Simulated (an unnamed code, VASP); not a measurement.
# Cross-check of SnS between VASP and the unnamed code

One calculation is typed for both programs; each brings its own data sets. How far apart do they land? Of the first pair: The structure shown is the start of the unnamed-code relaxation below; VASP solves that cell, so the two are compared at the walk's first step.

Main program and level: unnamed code; plane waves, with VASP 6.6.1 beside it; PBE.

### 1. The structure

The cell holds 4 atoms: 2 Sn and 2 S. Cell: a = 4.334 Å, b = 3.987 Å, c = 29.651 Å, α = 90.0°, β = 90.0°, γ = 90.0°. It derives from SnS. As first built, before any earlier steps moved the atoms or strained the cell (in the runner's words): one layer cut from layered SnS (space group Pnma). Vacuum lies along c. The height across the vacuum is the one that the program set for its solve, not the one typed.

### 2. The unnamed code: relaxation, PBE

The unnamed code runs on its default PAW (the set named soft_2) files.

The two programs are compared at the cell with which this relaxation starts, whose forces are those of its first step.

Contents of input.yaml:

```yaml
crystal:
  lattice:
    - [4.334, 0.0, 0.0]
    - [0.0, 3.987, 0.0]
    - [0.0, 0.0, 18.92544]
  atoms:
    - { symbol: Sn, position: [0.0, 0.0, 0.57728856] }
    - { symbol: Sn, position: [0.5, 0.5, 0.42271144] }
    - { symbol: S, position: [0.0991, 0.0, 0.44034696] }
    - { symbol: S, position: [0.5991, 0.5, 0.55965304] }
  periodic: [true, true, false]
kpoints:
  mp_grid: { grid: [6, 7, 1] }
scf:
  occupations: { method: fermi_dirac, width: 0.05 }
hamiltonian:
  xc: pbe
  pseudopotentials: { kind: paw }
output:
  forces: true
  stress: true
relax:
  f_tol: 0.02
  max_steps: 50
  cell: {}
```

Started as:

```console
> dft run input.yaml --threads 4 --pin off --max-ram 8192MiB --backend cpu --events-out ev --progress --plain --runs-dir out
```

Numbers of over 12 decimals in the logs are rounded to 6 here.

Log:

```text
Warning: crystal.periodic: the lattice vector that does not repeat stood 0.000° off the slab's normal, 18.925 Å along it as the deck builds it. The run solves the slab on a vector along the normal, 29.651 Å long, with every atom where it was (on the deck's vector they left 16.00 Å outside them, and the widest stretch free of ions among them is 2.26 Å). A fractional position that the run reports is one of the run's ce [...]
crystal.periodic: the lattice vector that does not repeat stood 0.000° off the slab's normal, 18.925 Å along it as the deck builds it. The run solves the slab on a vector along the normal, 29.651 Å long, with every atom where it was (on the deck's vector they left 16.00 Å outside them, and the widest stretch free of ions among them is 2.26 Å). A fractional position that the run reports is one of the run's cell, which [...]
Engine: dft, aarch64-unknown-linux-gnu
Pseudopotentials: kind: paw
Pseudopotential: Sn, paw, valence charge 14, recommended cutoff 420 eV (normal), Sn.paw
Pseudopotential: S, paw, valence charge 6, recommended cutoff 420 eV (normal), S.paw
Functional definition: PBE
  parameter kappa = 0.804
  parameter beta = 0.066725
  exchange = pbe_x(kappa = kappa, mu = beta*pi^2/3)
  correlation = pbe_c(beta = beta)
Crystal: 4 atoms, lattice volume = 512.357 Å³
Basis set: ecut = 420 eV, 10029 PW (Γ), exchange–correlation on 60×54×400 points (8 copies of the dense FFT grid, shifted against one another)
Bands: 24, of which v1, the nominal top of the filled ones, is band 20 counted from 1 (19 counted from 0)
Symmetry: 4 space group operations
Space group: Pmn21 (ITA 31), of the structure as read, at distance tolerance 8.0e-5 Å
k-points: 16 of 42 (time reversal used)
Non-local potential: Sn, projectors of the file, l = 0: 2, l = 1: 2, l = 2: 2, l = 3: 2
Non-local potential: S, projectors of the file, l = 0: 2, l = 1: 2, l = 2: 2
PAW form: soft (Blöchl's): semilocal exchange-correlation on the pseudo side does not see the compensation charge
PAW one-centre angular grid: Sn, 590 points (default); XC on 64 Gauss nodes
PAW one-centre angular grid: S, 110 points (default); XC on 64 Gauss nodes
Initial density: superposition of atomic densities (neutral atoms: chi_scale 0, normalization atom), corrected by the library's trained network
Initial wavefunctions: pseudopotential atomic-orbital guess
Functional: x = pbe(κ = 0.804, μ = 0.219515), c = pbe(β = 0.066725)
SCF iter   1: F=—  HF=-13854.176426 eV  |F-HF|=—  |Δ(HF+E_count)|=         —  Δρ=9.59e-4  dr2=1.02e-2  ethr=1.77e-3  ⟨swp⟩=11.4  Hψ=2686  notcnv=0
preconditioner: auto → Resta (q_TF=auto, 1.784 Å⁻¹)  ε∞=1.4  [insulator: Δε(μ)=1.635 eV  Ē_g=16.041 eV  σ=0.050 eV  W_gap=1.00  n_scr=48 (ndim 8)  ℏωp=10.4 eV  f_vac=0.757  D(μ)=0.00/eV (n_scr^D=0)  ε∞_Penn≈1.4  vacuum switching on, ρ_ref=1.9e-2 e/Å³]
[...]
SCF iter   4: F=—  HF=-13854.196735 eV  |F-HF|=—  |Δ(HF+E_count)|=   2.96e-6  Δρ=1.46e-5  dr2=1.41e-6  ethr=7.94e-8  ⟨swp⟩=2.9  Hψ=700  notcnv=0
SCF iter   5: F=—  HF=-13854.196735 eV  |F-HF|=—  |Δ(HF+E_count)|=   1.21e-7  Δρ=4.15e-6  dr2=5.89e-8  ethr=1.47e-10  ⟨swp⟩=5.8  Hψ=2382  notcnv=0
SCF iter   6: F=-13854.196735 eV  HF=-13854.196735 eV  |F-HF|=4.78e-9  |Δ(HF+E_count)|=   2.25e-8  Δρ=1.45e-6  dr2=5.22e-9  ethr=1.47e-10  ⟨swp⟩=5.5  Hψ=1390  notcnv=0
SCF 4 converged in 6 iterations: F = -13854.196735 eV  dr2 = 5.22e-9
relax step   4: F+E_penalty+E_count = -13854.19673498 eV  Δ(F+E_penalty+E_count) = -7.485e-4 eV  max|allowed force component| = 8.372e-3 eV/Å  Δτ_max = 0.0141 Å  P = -0.006 N/m  Ω = 524.891 Å³  energy of the carried Pulay correction = -4.369e-4 eV  fix = [c, alpha, beta]  reactions: c +0.000 N/m  (6 SCF iters, dr2 threshold 5.87e-8 eV, accepted)
[...]
relax step   5: F+E_penalty+E_count = -13854.19704431 eV  Δ(F+E_penalty+E_count) = -3.093e-4 eV  max|allowed force component| = 5.270e-3 eV/Å  Δτ_max = 0.0055 Å  P = -0.028 N/m  Ω = 524.858 Å³  energy of the carried Pulay correction = -4.358e-4 eV  fix = [c, alpha, beta]  reactions: c +0.000 N/m  (6 SCF iters, dr2 threshold 9.83e-9 eV, accepted)
[...]
relax step   6: F+E_penalty+E_count = -13854.19782977 eV  Δ(F+E_penalty+E_count) = -7.855e-4 eV  max|allowed force component| = 4.880e-4 eV/Å  Δτ_max = 0.0094 Å  P = -0.011 N/m  Ω = 522.466 Å³  energy of the carried Pulay correction = -3.532e-4 eV  fix = [c, alpha, beta]  reactions: c +0.000 N/m  (6 SCF iters, dr2 threshold 1.11e-8 eV, accepted)
[...]
relax step   7: F+E_penalty+E_count = -13854.19819016 eV  Δ(F+E_penalty+E_count) = -3.604e-4 eV  max|allowed force component| = 5.737e-4 eV/Å  Δτ_max = 0.0000 Å  P = -0.011 N/m  Ω = 522.466 Å³  fix = [c, alpha, beta]  reactions: c +0.000 N/m  stress off target by 4.48e-2 N/m on what of the cell is left free  SCF on the basis re-selected at this cell (its energy is not comparable with the rows above)  (6 SCF iters)
basis re-selected at this cell: Δ(F+E_penalty+E_count) = -3.604e-4 eV, ΔP = -0.000 N/m vs the last step (what re-selecting the basis moved, of the pressure what is left beyond the Pulay correction that the steps carried, after the strain that the cell walked since its last selection, with what the two solves' SCF thresholds leave and, on support functions, any second-order correction that the steps lacked; it is no measure of the basis error at this ecutwfc). The dense FFT grid was sized anew with the basis: this SCF ran on 30×30×200 points, the steps before it on 30×27×200, so part of this shift can come from that change (see relax.cell in the input reference). [rest of the remark cut]
SCF converged after 6 iterations
Free energy (F): -13854.198190 eV
Harris-Foulkes:  -13854.198190 eV  (|F-HF|=4.84e-10)
Internal energy: -13854.198190 eV  (E = F + TS)
E sigma→0 (E₀):  -13854.198190 eV
Entropy (-TS):   -0.000000 eV (-0.000 meV/atom)
Fermi energy:    -3.954665 eV
--- Per-component energies (eV) ---
  E_band       = -703.491740
  E_kinetic    = 582.019450
  E_local      = -49615.839114  (includes V_loc(G=0)·N_el)
  E_nonlocal   = -8.474330
  E_hartree    = 24707.721513
  E_xc         = -959.456890
  E_vxc        = -366.131781  (∫ρ·V_xc dr)
  E_paw        = -9467.147326  (= ΣΔE_a)
  E_vpaw       = -710.508906  (= ΣTr[D̂ρ^β])
  E_aug_tail   = 0.000002  (compensation charges beyond the density's cutoff)
  E_ewald      = 20906.978503
  E_smearing   = -0.000000  (= −TS)
  E_closure    = 0.000000  (closes the sum)
  Σ components = -13854.198190   (vs F -13854.198190, Δ=0.00e0)
--- Forces (eV/Å), atoms counted from 1 ---
  atom   1  Sn    -0.00057370     0.00000000    -0.00048920
  atom   2  Sn    -0.00057370     0.00000000     0.00048920
  atom   3  S      0.00057378     0.00000000     0.00021885
  atom   4  S      0.00057378     0.00000000    -0.00021885
  max |Σ_I F_I| component: 1.41e-7 eV/Å
--- 2D stress c σ (N/m, compression-positive) ---
       -0.044795       0.000000       0.000000
        0.000000       0.022366       0.000000
        0.000000       0.000000       0.000000
  P = ½ c Tr σ = -0.0112 N/m
--- Relaxed structure (6 steps of the walk, 6 accepted, 1 SCFs on fresh bases) ---
  F+E_penalty+E_count = -13854.19819016 eV   max|allowed force component| = 5.737e-4 eV/Å   (the final SCF, on the basis selected at the relaxed cell)
  cell:  # Å, volume = 522.4662 Å³
    - [4.333210, 0.0, 0.0]
    - [0.0, 4.066407, 0.0]
    - [0.0, 0.0, 29.650880]
  atoms:
    - { symbol: Sn, position: [0.00788337, 0, 0.367282] }
    - { symbol: Sn, position: [0.507883, 0.500000, 0.270994] }
    - { symbol: S, position: [0.091217, 0, 0.280681] }
    - { symbol: S, position: [0.591217, 0.500000, 0.357595] }
```

Run time: 26 s. Hardware: 4 threads of Arm Neoverse V2, shared host; peak memory 0.76 GiB.

### 3. VASP: single point, PBE, start cell, pair 1

The same cell, functional, mesh and smearing now go to VASP, with its own data sets.

Lines of VASP's logs that name or quote its potential files are left out.

Contents of INCAR:

```
SYSTEM = SnS
PREC = Accurate
ENCUT = 400
EDIFF = 1E-06
NELM = 120
ISMEAR = -1
SIGMA = 0.05
LREAL = .FALSE.
ALGO = Normal
GGA = PE
NBANDS = 26
LORBIT = 11
LWAVE = .FALSE.
LCHARG = .FALSE.
ISIF = 2
LDIPOL = .TRUE.
IDIPOL = 3
DIPOL = 0.5 0.5 0.319
LVHAR = .TRUE.
LASPH = .TRUE.
GGA_COMPAT = .FALSE.
EFERMI = MIDGAP
NELMDL = -8
KPAR = 2
```

Contents of POSCAR:

```
SnS
1.0
    4.3340000000      0.0000000000      0.0000000000
    0.0000000000      3.9870000000      0.0000000000
    0.0000000000      0.0000000000     29.6508800000
Sn S
2 2
Direct
    0.0000000000      0.0000000000      0.3684693338
    0.5000000000      0.5000000000      0.2698064948
    0.0990999077      0.0000000000      0.2810628218
    0.5990999077      0.5000000000      0.3572130068
```

Contents of KPOINTS:

```
Automatic mesh
0
Gamma
6 7 1
0 0 0
```

Potentials, in the order of the species: Sn_d and S (PBE family, release 64).

Started as:

```console
> mpirun -np 2 vasp_std
```

Log:

```text
[banner, memory and clock lines left out]
running    2 mpi-ranks, on    1 nodes
 distrk:  each k-point on    1 cores,    2 groups
 distr:  one band on    1 cores,    1 groups

 POSCAR found type information on POSCAR SnS
 POSCAR found :  2 types and       4 ions
 LDA part: xc-table for (Slater+PW92), standard interpolation
 POSCAR, INCAR and KPOINTS ok, starting setup
 FFT: planning ... GRIDC
 FFT: planning ... GRID_SOFT
 FFT: planning ... GRID
 WAVECAR not read
 entering main loop
       N       E                     dE             d eps       ncg     rms          rms(c)
DAV:   1     0.254215594336E+03    0.25422E+03   -0.15638E+04  1104   0.994E+02
DAV:   2     0.159127687334E+02   -0.23830E+03   -0.23475E+03   992   0.251E+02
DAV:   3    -0.173433236519E+02   -0.33256E+02   -0.33114E+02  1134   0.105E+02
DAV:   4    -0.183592596805E+02   -0.10159E+01   -0.10116E+01   994   0.227E+01
DAV:   5    -0.183888926053E+02   -0.29633E-01   -0.29610E-01  1122   0.395E+00
DAV:   6    -0.183902469436E+02   -0.13543E-02   -0.13543E-02  1188   0.740E-01
DAV:   7    -0.183902638135E+02   -0.16870E-04   -0.16870E-04  1282   0.852E-02
DAV:   8    -0.183902642364E+02   -0.42288E-06   -0.42295E-06   958   0.134E-02    0.799E+00
DAV:   9    -0.175490016289E+02    0.84126E+00   -0.23465E+00  1134   0.801E+00    0.545E+00
DAV:  10    -0.175446397893E+02    0.43618E-02   -0.60428E-01  1010   0.321E+00    0.203E+00
DAV:  11    -0.175295324667E+02    0.15107E-01   -0.10680E-01  1112   0.188E+00    0.341E-01
DAV:  12    -0.175261718587E+02    0.33606E-02   -0.16483E-02  1098   0.741E-01    0.140E-01
DAV:  13    -0.175248224327E+02    0.13494E-02   -0.18360E-03  1176   0.236E-01    0.664E-02
DAV:  14    -0.175241829003E+02    0.63953E-03   -0.92103E-04  1190   0.112E-01    0.608E-02
[...]
DAV:  19    -0.175253664483E+02   -0.80062E-04   -0.76052E-06   900   0.101E-02    0.253E-03
DAV:  20    -0.175254590829E+02   -0.92635E-04   -0.24959E-06   822   0.506E-03    0.191E-03
DAV:  21    -0.175255016336E+02   -0.42551E-04   -0.40469E-06   798   0.473E-03    0.105E-03
DAV:  22    -0.175255387806E+02   -0.37147E-04   -0.23712E-06   762   0.346E-03    0.222E-03
DAV:  23    -0.175255432900E+02   -0.45094E-05   -0.12882E-07   808   0.182E-03    0.581E-04
DAV:  24    -0.175255525554E+02   -0.92655E-05   -0.45857E-07   710   0.162E-03    0.725E-04
DAV:  25    -0.175255549922E+02   -0.24368E-05   -0.53897E-08   736   0.852E-04    0.495E-04
DAV:  26    -0.175255559463E+02   -0.95402E-06   -0.10436E-08   688   0.388E-04
   1 F= -.17525556E+02 E0= -.17525556E+02  d E =-.198960E-07
```

[end of part 1 of 2]

[Lines on the potential files, build, host, timing and source positions are cut from VASP's logs without a mark.]

[Logs are printed without paths, hosts, clocks, repeated set-up lines and the standing remarks that a program may print on its own settings, such as how far it seeks lower states.]

[Hosts, paths, dates, database ids (printed as entryN), source tags and the programs' standing remarks are cut or masked in the printed files.]

[VASP runs that did not converge can be left out without a line of their own.]
